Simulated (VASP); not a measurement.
# EuTiO3: how numerical settings change the zone-centre modes

Aim: test the modes of EuTiO3 against the numerical settings. The starting structure is a measured crystal structure from the Crystallography Open Database.

Main program and level: VASP 6.6.1; Kohn-Sham DFT with plane waves and PAW; LDA+U (Eu f 6 eV, Ti d 4 eV).

### 1. Set-up

Symmetry: Pm-3m, No. 221, cubic system. The conventional cell has a = 3.905 Å, b = 3.905 Å, c = 3.905 Å, α = 90.00°, β = 90.00°, γ = 90.00°. Nearest to Eu lie 12 O at 2.76 Å. Nearest to Ti lie 6 O at 1.95 Å. Nearest to O lie 2 Ti at 1.95 Å and 4 Eu at 2.76 Å. Farther neighbours and most contacts between anions are not listed.

Structure file:

```
Eu Ti O
1.0
     3.90500    0.00000    0.00000
     0.00000    3.90500    0.00000
     0.00000    0.00000    3.90500
Eu Ti O
1 1 3
Cartesian
  0.0000 0.0000 0.0000
  1.9525 1.9525 1.9525
  1.9525 0.0000 1.9525
  0.0000 1.9525 1.9525
  1.9525 1.9525 0.0000
```

### 2. Reference modes

The cell comes from a relaxation at this level, not shown (58.56 Å³).

Input file INCAR:

```
SYSTEM = EuTiO3
PREC = Accurate
ENCUT = 520
EDIFF = 1E-08
NELM = 150
ISMEAR = 0
SIGMA = 0.03
LREAL = .FALSE.
ALGO = Normal
GGA = CA
NBANDS = 32
ISPIN = 2
MAGMOM = 7 1 0 0 0
LDAU = .TRUE.
LDAUTYPE = 2
LDAUL = 3 2 -1
LDAUU = 6 4 0
LDAUJ = 0 0 0
LDAUPRINT = 1
LASPH = .TRUE.
LMAXMIX = 6
AMIX = 0.2
BMIX = 1E-04
AMIX_MAG = 0.8
BMIX_MAG = 1E-04
LORBIT = 11
LWAVE = .FALSE.
LCHARG = .FALSE.
KPAR = 4
IBRION = 6
NFREE = 2
POTIM = 0.015
NSW = 1
ISIF = 2
```

Input file POSCAR:

```
EuTiO3
1.0
    3.8832902841      0.0000000000      0.0000000000
    0.0000000000      3.8832902841      0.0000000000
    0.0000000000      0.0000000000      3.8832902841
Eu Ti O
1 1 3
Direct
    0.0000000000      0.0000000000      0.0000000000
    0.5000000000      0.5000000000      0.5000000000
    0.5000000000      0.0000000000      0.5000000000
    0.0000000000      0.5000000000      0.5000000000
    0.5000000000      0.5000000000      0.0000000000
```

Input file KPOINTS:

```
Automatic mesh
0
Gamma
6 6 6
0 0 0
```

Potentials, in the order of the species: Eu, Ti_sv and O (PBE family, release 64).

Command:

```
$ mpirun -np 4 vasp_std
```

Log:

```text
[banner, memory and clock lines left out]
running    4 mpi-ranks, on    1 nodes
 distrk:  each k-point on    1 cores,    4 groups
 distr:  one band on    1 cores,    1 groups

 POSCAR found type information on POSCAR EuTiO
 POSCAR found :  3 types and       5 ions
|                                                                             |
|               ----> ADVICE to this user running VASP <----                  |
|                                                                             |
|     You enforced a specific xc type in the INCAR file but a different       |
|     [... a line on the potential file left out ...]
|     I HOPE YOU KNOW WHAT YOU ARE DOING!                                     |
|                                                                             |

 LDA part: xc-table for (Slater(with rela. corr.)+CA(PZ))
 , standard interpolation
 POSCAR, INCAR and KPOINTS ok, starting setup
 FFT: planning ... GRIDC
 FFT: planning ... GRID_SOFT
 FFT: planning ... GRID
 WAVECAR not read
 entering main loop
       N       E                     dE             d eps       ncg     rms          rms(c)
DAV:   1     0.456998997433E+03    0.45700E+03   -0.21168E+04  3816   0.595E+03
DAV:   2     0.214821491980E+02   -0.43552E+03   -0.37345E+03  3624   0.807E+02
DAV:   3    -0.472239994447E+02   -0.68706E+02   -0.67607E+02  4360   0.216E+02
DAV:   4    -0.533928984805E+02   -0.61689E+01   -0.61555E+01  5008   0.488E+01
DAV:   5    -0.538676583942E+02   -0.47476E+00   -0.47442E+00  4328   0.144E+01    0.385E+01
DAV:   6    -0.513771260008E+02    0.24905E+01   -0.15818E+01  4240   0.428E+01    0.209E+01
DAV:   7    -0.500227384977E+02    0.13544E+01   -0.13874E+01  4392   0.327E+01    0.152E+01
DAV:   8    -0.501015309636E+02   -0.78792E-01   -0.24990E+00  4120   0.208E+01    0.123E+01
DAV:   9    -0.500687093151E+02    0.32822E-01   -0.44132E-01  4296   0.977E+00    0.867E+00
DAV:  10    -0.500626542773E+02    0.60550E-02   -0.10204E-01  4184   0.388E+00    0.387E+00
DAV:  11    -0.500625299491E+02    0.12433E-03   -0.43184E-02  4472   0.323E+00    0.138E+00
DAV:  12    -0.500632982173E+02   -0.76827E-03   -0.22950E-02  4128   0.132E+00    0.525E-01
DAV:  13    -0.500636522422E+02   -0.35402E-03   -0.47310E-03  4408   0.129E+00    0.473E-01
DAV:  14    -0.500638335616E+02   -0.18132E-03   -0.11020E-03  4280   0.408E-01    0.435E-01
DAV:  15    -0.500638003629E+02    0.33199E-04   -0.10219E-03  4224   0.569E-01    0.132E-01
DAV:  16    -0.500638461132E+02   -0.45750E-04   -0.23385E-04  4344   0.201E-01    0.152E-01
DAV:  17    -0.500638378052E+02    0.83080E-05   -0.10474E-04  4608   0.155E-01    0.609E-02
DAV:  18    -0.500638397998E+02   -0.19946E-05   -0.29980E-05  4608   0.429E-02    0.308E-02
DAV:  19    -0.500638412696E+02   -0.14697E-05   -0.57931E-06  4496   0.189E-02    0.258E-02
DAV:  20    -0.500638427289E+02   -0.14593E-05   -0.41322E-06  4296   0.284E-02    0.103E-02
DAV:  21    -0.500638438017E+02   -0.10729E-05   -0.31224E-06  4336   0.207E-02    0.630E-03
DAV:  22    -0.500638439334E+02   -0.13164E-06   -0.76150E-07  4176   0.781E-03    0.422E-03
DAV:  23    -0.500638439533E+02   -0.19901E-07   -0.18287E-07  4000   0.409E-03    0.351E-03
DAV:  24    -0.500638439596E+02   -0.63610E-08   -0.51974E-08  2872   0.193E-03
   1 F= -.50063844E+02 E0= -.50063844E+02  d E =-.493253E-18  mag=     7.0000
[... from here on, the cycles between the ionic steps are left out ...]
   2 F= -.50063523E+02 E0= -.50063523E+02  d E =-.538831E-18  mag=     7.0000
   3 F= -.50063523E+02 E0= -.50063523E+02  d E =-.287830E-16  mag=     7.0000
   4 F= -.50062679E+02 E0= -.50062679E+02  d E =-.352779E-15  mag=     7.0000
   5 F= -.50062679E+02 E0= -.50062679E+02  d E =-.354290E-15  mag=     7.0000
   6 F= -.50063439E+02 E0= -.50063439E+02  d E =-.489373E-15  mag=     7.0000
   7 F= -.50063439E+02 E0= -.50063439E+02  d E =-.490533E-15  mag=     7.0000
   8 F= -.50061813E+02 E0= -.50061813E+02  d E =-.381333E-15  mag=     7.0000
 Finite differences progress:
  Degree of freedom:   4/  4
  Displacement:        1/  2
  Total:               7/  8
 bond charge predicted
       N       E                     dE             d eps       ncg     rms          rms(c)
DAV:   1    -0.500549583632E+02    0.68550E-02   -0.40200E+00  5160   0.934E+00    0.275E-01
DAV:   2    -0.500631575857E+02   -0.81992E-02   -0.94378E-02  8680   0.335E+00    0.201E-01
DAV:   3    -0.500621774887E+02    0.98010E-03   -0.29694E-03  6296   0.331E-01    0.123E-01
DAV:   4    -0.500618184258E+02    0.35906E-03   -0.17160E-03  7328   0.282E-01    0.504E-02
DAV:   5    -0.500618150641E+02    0.33616E-05   -0.30519E-04  6952   0.145E-01    0.334E-02
DAV:   6    -0.500618159813E+02   -0.91714E-06   -0.49192E-05  8616   0.604E-02    0.197E-02
DAV:   7    -0.500618135774E+02    0.24038E-05   -0.97881E-06  8248   0.261E-02    0.117E-02
DAV:   8    -0.500618136141E+02   -0.36653E-07   -0.35408E-06  7560   0.119E-02    0.664E-03
DAV:   9    -0.500618133762E+02    0.23792E-06   -0.11208E-06  8112   0.879E-03    0.368E-03
DAV:  10    -0.500618133870E+02   -0.10880E-07   -0.30184E-07  7712   0.445E-03    0.157E-03
DAV:  11    -0.500618133894E+02   -0.23765E-08   -0.79791E-08  7808   0.182E-03
   9 F= -.50061813E+02 E0= -.50061813E+02  d E =-.381936E-15  mag=     7.0000
 Finite differences progress:
  Degree of freedom:   4/  4
  Displacement:        2/  2
  Total:               8/  8
```

Run time: 7.2 min. Hardware: 4 MPI ranks of AMD EPYC 7R43, shared host; peak memory 1.6 GiB.

The logs omit lines about the potential files and the build; timing stands in the text.

(Part 1 of 3 ends here.)

[Lines on the potential files, build, host, timing and source positions are cut from VASP's logs without a mark.]

[Logs are printed without paths, hosts, clocks, repeated set-up lines and the standing remarks that a program may print on its own settings, such as how far it seeks lower states.]

[Hosts, paths, dates, database ids (printed as entryN), source tags and the programs' standing remarks are cut or masked in the printed files.]
